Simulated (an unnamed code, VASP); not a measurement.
# NdSb: VASP beside the unnamed code

Wanted: the spread between two codes on one cell, functional and k mesh. The cell is taken from a series of VASP runs on this material, whose earlier steps may have relaxed, scaled or displaced it; both programs get it as it stands.

Calculated with the unnamed code; plane waves, with VASP 6.6.1 beside it; single point at PBE, DFT+U.

In doubt: a part-filled 4f shell, where there is one, can sit in one of many states, so energies may not be the lowest and differences between runs may mislead; derivatives with an open 4f shell can jump between states, which bears on forces and vibrations.

## (1) Set-up

The structure is cubic, space group Fm-3m (No. 225). The conventional cell has a = 6.338 Å, b = 6.338 Å, c = 6.338 Å, α = 90.00°, β = 90.00°, γ = 90.00°. Nearest to Nd lie 6 Sb at 3.17 Å. Nearest to Sb lie 6 Nd at 3.17 Å. Farther neighbours are not listed.

## (2) the unnamed code: single point, PBE, DFT+U

The unnamed code runs on its default PAW (the set named soft_2) files.

A single point gives forces, pressure and levels at one fixed geometry, so differences don't come from the geometry; what else differs is listed under the comparison.

File input.yaml:

```yaml
crystal:
  lattice:
    - [0.0, 3.169, 3.169]
    - [3.169, 0.0, 3.169]
    - [6.338, 6.338, 0.0]
  atoms:
    - { symbol: Nd, position: [0.0, 0.0, 0.0], spin: 3.0 }
    - { symbol: Nd, position: [0.0, 0.0, 0.5], spin: -3.0 }
    - { symbol: Sb, position: [0.5, 0.5, 0.25] }
    - { symbol: Sb, position: [0.5, 0.5, 0.75] }
hamiltonian:
  xc: pbe
  pseudopotentials: { kind: paw }
  hubbard: { sites: [{ species: Nd, l: f, u_eff: 6.0 }] }
magnetization:
  spin_polarized: true
kpoints:
  mp_grid: { grid: [12, 12, 6] }
scf:
  occupations: { method: fermi_dirac, width: 0.15 }
  n_extra_bands: 10
output:
  forces: true
  stress: true
  eigenvalues: true
  write_density: true
  write_potential: true
  elf: true
  volumetric_format: npy
```

On the command line:

```
> dft run input.yaml --threads 2 --pin off --max-ram 4608MiB --backend cpu --events-out ev --progress --plain --runs-dir out
```

Numbers of over 12 decimals in the logs are rounded to 6 here.

Output:

```text
Nd: projections on atomic orbitals take those of the free atom [Kr 4d10] 4f4 5s2 5p6 5d0 6s2, of charge +0.00 (hamiltonian.pseudopotentials.projection_atoms); the dataset's partial waves leave at most 1.1e-3 of an orbital's norm unspanned inside its sphere
Sb: projections on atomic orbitals take those of the free atom [Kr] 4d10 5s2 5p3, of charge +0.00 (hamiltonian.pseudopotentials.projection_atoms); the dataset's partial waves leave at most 3.6e-6 of an orbital's norm unspanned inside its sphere
scf.n_extra_bands = 10 over 29 filled bands (N_el = 58.0): the run solves 39 bands
Engine: dft, aarch64-unknown-linux-gnu
Pseudopotentials: kind: paw
Pseudopotential: Nd, paw, valence charge 14, recommended cutoff 420 eV (normal), Nd.paw
Pseudopotential: Sb, paw, valence charge 15, recommended cutoff 420 eV (normal), Sb.paw
Functional definition: PBE
  parameter kappa = 0.804
  parameter beta = 0.066725
  exchange = pbe_x(kappa = kappa, mu = beta*pi^2/3)
  correlation = pbe_c(beta = beta)
Crystal: 4 atoms, lattice volume = 127.300 Å³
Basis set: ecut = 420 eV, 2467 PW (Γ), exchange–correlation on 60×60×120 points (8 copies of the dense FFT grid, shifted against one another)
Bands: 48, of which v1, the nominal top of the filled ones, is band 29 counted from 1 (28 counted from 0)
Symmetry: 12 space group operations
Space group: R-3m (ITA 166), of the structure as read, at distance tolerance 5.0e-5 Å
Magnetic group: BNS 166.102 (UNI 1332), of the structure as read, at distance tolerance 5.0e-5 Å
k-points: 98 of 864
Non-local potential: Nd, projectors of the file, l = 0: 3, l = 1: 2, l = 2: 2, l = 3: 3
Non-local potential: Sb, projectors of the file, l = 0: 2, l = 1: 2, l = 2: 2, l = 3: 2
PAW form: soft (Blöchl's): semilocal exchange-correlation on the pseudo side does not see the compensation charge
PAW one-centre angular grid: Nd, 590 points (default); XC on 64 Gauss nodes
PAW one-centre angular grid: Sb, 590 points (default); XC on 64 Gauss nodes
Initial density: superposition of atomic densities (chi_scale 0.1, normalization cell, long waves kept (reshape's long-wave potential 0.00 eV rms))
Starting magnetic order: antiferromagnet; a translation exchanges its spin sublattices: spin-degenerate at every k-point
Initial wavefunctions: pseudopotential atomic-orbital guess
Functional: x = pbe(κ = 0.804, μ = 0.219515), c = pbe(β = 0.066725)
SCF iter   1: F=—  HF=-27633.524932 eV  |F-HF|=—  |Δ(HF+E_count)|=         —  Δρ=3.83e-2 (↑3.83e-2 ↓3.83e-2)  dr2=2.49e0  dr2_m=1.37e0  M=-0.000 μB ∫|m|=6.237 μB  β_m=0.30  ethr=3.10e-3  ⟨swp⟩=6.0  Hψ=38733  notcnv=0  defer=22
preconditioner: auto → Kerker (q_TF=auto, 2.393 Å⁻¹)  [metal: Δε(μ)=0.048 eV  Ē_g=6.952 eV  σ=0.150 eV  W_gap=0.08  n_scr=28 (ndim 8)  ℏωp=15.4 eV  f_vac=0.000  D(μ)=1.14/eV (n_scr^D=2)]
spin=Collinear: Kerker preconditioning applied to the charge; magnetization (m = ρ↑ − ρ↓) channel mixes plain (no charge-response kernel on spin).
SCF iter   2: F=—  HF=-27633.560607 eV  |F-HF|=—  |Δ(HF+E_count)|=   3.57e-2  Δρ=2.72e-2 (↑2.72e-2 ↓2.72e-2)  dr2=1.09e0  dr2_m=6.97e-1  M=0.000 μB ∫|m|=6.255 μB  β_m=0.62  ethr=3.10e-3  ⟨swp⟩=1.3  Hψ=11050  notcnv=0
SCF iter   3: F=—  HF=-27633.977626 eV  |F-HF|=—  |Δ(HF+E_count)|=   4.17e-1  Δρ=3.00e-3 (↑3.00e-3 ↓3.00e-3)  dr2=2.32e-2  dr2_m=4.33e-3  M=-0.000 μB ∫|m|=6.279 μB  β_m=0.70  ethr=1.88e-3  ⟨swp⟩=2.6  Hψ=18951  notcnv=0
SCF iter   4: F=—  HF=-27634.012876 eV  |F-HF|=—  |Δ(HF+E_count)|=   3.52e-2  Δρ=1.03e-3 (↑1.03e-3 ↓1.03e-3)  dr2=5.78e-3  dr2_m=1.34e-4  M=-0.000 μB ∫|m|=6.317 μB  β_m=0.80  ethr=4.01e-5  ⟨swp⟩=2.1  Hψ=18229  notcnv=0
SCF iter   5: F=—  HF=-27634.018522 eV  |F-HF|=—  |Δ(HF+E_count)|=   5.65e-3  Δρ=5.27e-4 (↑5.27e-4 ↓5.27e-4)  dr2=1.73e-3  dr2_m=6.41e-5  M=0.000 μB ∫|m|=6.342 μB  β_m=0.90  ethr=9.96e-6  ⟨swp⟩=1.0  Hψ=9440  notcnv=0
SCF iter   6: F=—  HF=-27634.018200 eV  |F-HF|=—  |Δ(HF+E_count)|=   3.22e-4  Δρ=2.27e-4 (↑2.27e-4 ↓2.27e-4)  dr2=8.05e-5  dr2_m=4.32e-5  M=-0.000 μB ∫|m|=6.350 μB  β_m=0.87  ethr=2.98e-6  ⟨swp⟩=2.0  Hψ=16016  notcnv=0
SCF iter   7: F=—  HF=-27634.018284 eV  |F-HF|=—  |Δ(HF+E_count)|=   8.42e-5  Δρ=7.67e-5 (↑7.67e-5 ↓7.67e-5)  dr2=2.19e-5  dr2_m=2.69e-6  M=-0.000 μB ∫|m|=6.349 μB  β_m=0.94  ethr=1.39e-7  ⟨swp⟩=2.0  Hψ=11874  notcnv=0
Bands: 39, of which v1, the nominal top of the filled ones, is band 29 counted from 1 (28 counted from 0)
Symmetry: 6 space group operations
k-points: 148 of 864
Initial density: handed on by an earlier stage of this run
SCF iter   1: F=—  HF=-27634.029867 eV  |F-HF|=—  |Δ(HF+E_count)|=         —  Δρ=1.67e-2 (↑1.67e-2 ↓1.67e-2)  dr2=8.10e-2  dr2_m=1.62e-1  M=0.000 μB ∫|m|=6.363 μB  ethr=1.72e-6  ⟨swp⟩=10.3  Hψ=71117  notcnv=0
iteration 1: the SCF starts in the orbital order of the open f shells that the search before it chose, by its bands or by converging an SCF in each of two, with that order's moments; no other order was found more than 0.2 meV higher (one found slightly lower counts as degenerate)
preconditioner: auto → Kerker (q_TF=auto, 2.393 Å⁻¹)  [metal: Δε(μ)=0.087 eV  Ē_g=6.537 eV  σ=0.150 eV  W_gap=0.14  n_scr=28 (ndim 8)  ℏωp=15.4 eV  f_vac=0.000  D(μ)=0.79/eV (n_scr^D=2)]
spin=Collinear: Kerker preconditioning applied to the charge; magnetization (m = ρ↑ − ρ↓) channel mixes plain (no charge-response kernel on spin).
SCF iter   2: F=—  HF=-27634.042989 eV  |F-HF|=—  |Δ(HF+E_count)|=   1.31e-2  Δρ=5.99e-4 (↑5.99e-4 ↓5.99e-4)  dr2=8.24e-4  dr2_m=2.64e-4  M=-0.000 μB ∫|m|=6.354 μB  β_m=0.30  ethr=1.72e-6  ⟨swp⟩=6.3  Hψ=37629  notcnv=0
SCF iter   3: F=—  HF=-27634.042951 eV  |F-HF|=—  |Δ(HF+E_count)|=         —  Δρ=4.19e-4 (↑4.19e-4 ↓4.19e-4)  dr2=5.22e-4  dr2_m=1.28e-4  M=-0.000 μB ∫|m|=6.353 μB  β_m=0.30  ethr=1.42e-6  ⟨swp⟩=2.0  Hψ=12440  notcnv=0
Mixer restart at iter 3: flushing history
SCF iter   4: F=—  HF=-27634.042954 eV  |F-HF|=—  |Δ(HF+E_count)|=   3.63e-6  Δρ=3.01e-4 (↑3.01e-4 ↓3.01e-4)  dr2=3.29e-4  dr2_m=6.47e-5  M=-0.000 μB ∫|m|=6.352 μB  β_m=0.62  ethr=8.99e-7  ⟨swp⟩=1.0  Hψ=11544  notcnv=0
SCF iter   5: F=—  HF=-27634.042961 eV  |F-HF|=—  |Δ(HF+E_count)|=   6.93e-6  Δρ=3.36e-5 (↑3.36e-5 ↓3.36e-5)  dr2=7.24e-6  dr2_m=5.42e-7  M=-0.000 μB ∫|m|=6.350 μB  β_m=0.66  ethr=5.68e-7  ⟨swp⟩=2.8  Hψ=20227  notcnv=0
SCF iter   6: F=—  HF=-27634.042961 eV  |F-HF|=—  |Δ(HF+E_count)|=   1.99e-7  Δρ=1.22e-5 (↑1.22e-5 ↓1.22e-5)  dr2=7.07e-7  dr2_m=1.02e-8  M=-0.000 μB ∫|m|=6.350 μB  β_m=0.83  ethr=1.25e-8  ⟨swp⟩=3.1  Hψ=21121  notcnv=0
SCF iter   7: F=—  HF=-27634.042962 eV  |F-HF|=—  |Δ(HF+E_count)|=   3.74e-7  Δρ=4.71e-6 (↑4.70e-6 ↓4.71e-6)  dr2=1.06e-7  dr2_m=3.29e-9  M=-0.000 μB ∫|m|=6.350 μB  β_m=0.91  ethr=1.22e-9  ⟨swp⟩=2.2  Hψ=21267  notcnv=0
SCF iter   8: F=-27634.042962 eV  HF=-27634.042962 eV  |F-HF|=4.00e-11  |Δ(HF+E_count)|=   1.05e-8  Δρ=1.39e-6 (↑1.39e-6 ↓1.38e-6)  dr2=8.68e-9  dr2_m=9.77e-11  M=0.000 μB ∫|m|=6.350 μB  ethr=1.72e-10  ⟨swp⟩=14.4  Hψ=107105  notcnv=0
SCF 1 converged in 8 iterations: F = -27634.042962 eV  dr2 = 8.68e-9
  Residual-converged pass: ⟨swp⟩=1.3  Hψ=12828  notcnv=0  max |occ|·‖R‖ = 7.1e-9 eV (tolerance 1.0e-8 eV)  dr2=8.68e-9  dr2_m=9.77e-11  dr2_onsite=3.84e-9  max |Δocc| = 1.2e-11
  greatest PAW one-centre occupation: 0.995 electrons in one spin orbital (limit 2), on the Sb atom at site 3 (counted from 0), in its partial waves of l = 2
SCF converged after 15 iterations (7 of them in the search for the orbital order of the open f shells)
Magnetization: 0.0000 μB (29.0000 up, 29.0000 down)
Absolute magnetization: 6.3514 μB (∫|ρ↑−ρ↓|, with the PAW one-centre terms)
Spin contamination: 3.0188 ħ² per cell (⟨S²⟩ above its minimum at these occupations)
Per-site moments (μB) at R_I (Å): [(3.043475, 1.307212), (-3.043475, 1.307212), (1.5094905549011264e-8, 1.307212), (1.5094905540559215e-8, 1.307212)]
Free energy (F): -27634.042962 eV
Harris-Foulkes:  -27634.042962 eV  (|F-HF|=4.00e-11)
Internal energy: -27633.980843 eV  (E = F + TS)
E sigma→0 (E₀):  -27634.011902 eV
Entropy (-TS):   -0.062119 eV (-15.530 meV/atom)
Fermi energy:    10.838188 eV
--- Per-component energies (eV) ---
  E_band       = -397.849541
  E_kinetic    = 1145.236065
  E_local      = -4742.974229  (includes V_loc(G=0)·N_el)
  E_nonlocal   = 801.603363
  E_hartree    = 2069.060059
  E_xc         = -733.433103
  E_vxc        = -687.036861  (∫ρ·V_xc dr)
  E_hubbard    = 0.568204  (on-site DFT+U / exact-exchange correction)
  E_vhub       = -17.206055  (the Hubbard potential's part of the band-sum identity)
  E_paw        = -20748.808356  (= ΣΔE_a)
  E_vpaw       = -1035.591581  (= ΣTr[D̂ρ^β])
  E_aug_tail   = -0.000003  (compensation charges beyond the density's cutoff)
  E_ewald      = -5425.232843
  E_smearing   = -0.062119  (= −TS)
  E_closure    = 0.000000  (closes the sum)
  Σ components = -27634.042962   (vs F -27634.042962, Δ=0.00e0)
--- Forces (eV/Å), atoms counted from 1 ---
  atom   1  Nd    -0.00000000     0.00000000     0.00000000
  atom   2  Nd     0.00000000     0.00000000    -0.00000000
  atom   3  Sb    -0.00000004    -0.00000004     0.00000004
  atom   4  Sb     0.00000004     0.00000004    -0.00000004
  max |Σ_I F_I| component: 7.23e-20 eV/Å
--- Stress (GPa, compression-positive) ---
        1.493104       0.010994      -0.010994
        0.010994       1.493104      -0.010994
       -0.010994      -0.010994       1.493104
  P = ⅓ Tr σ = 1.4931 GPa (14.931 kbar)
--- Band table (eV; the first three rows and the last of 296) ---
  k-point 0 ↑: bands = [... 25 lower, 8.9535, 11.2855, 11.2863, 11.2863, 11.8637, 11.8637, 11.8690, 12.2011, ... 6 higher]
  k-point 1 ↑: bands = [... 25 lower, 9.0386, 10.7024, 10.8921, 10.8921, 11.9745, 11.9745, 11.9893, 12.2113, ... 6 higher]
  k-point 2 ↑: bands = [... 25 lower, 9.2895, 9.7223, 10.2674, 10.2674, 12.0377, 12.1295, 12.1295, 12.2195, ... 6 higher]
  k-point 147 ↓: bands = [... 25 lower, 8.8981, 8.9518, 9.2985, 9.2996, 12.0907, 12.1078, 12.1166, 12.2681, ... 6 higher]
Occupation matrices written to <dir>
```

Wall time 3.8 min (2 threads of Arm Neoverse V2, shared host); peak memory 1.6 GiB.

The run ends at a pressure of 1.49 GPa.

(Continued in part 2 of 2.)

[Lines on the potential files, build, host, timing and source positions are cut from VASP's logs without a mark.]

[Logs are printed without paths, hosts, clocks, repeated set-up lines and the standing remarks that a program may print on its own settings, such as how far it seeks lower states.]

[Hosts, paths, dates, database ids (printed as entryN), source tags and the programs' standing remarks are cut or masked in the printed files.]
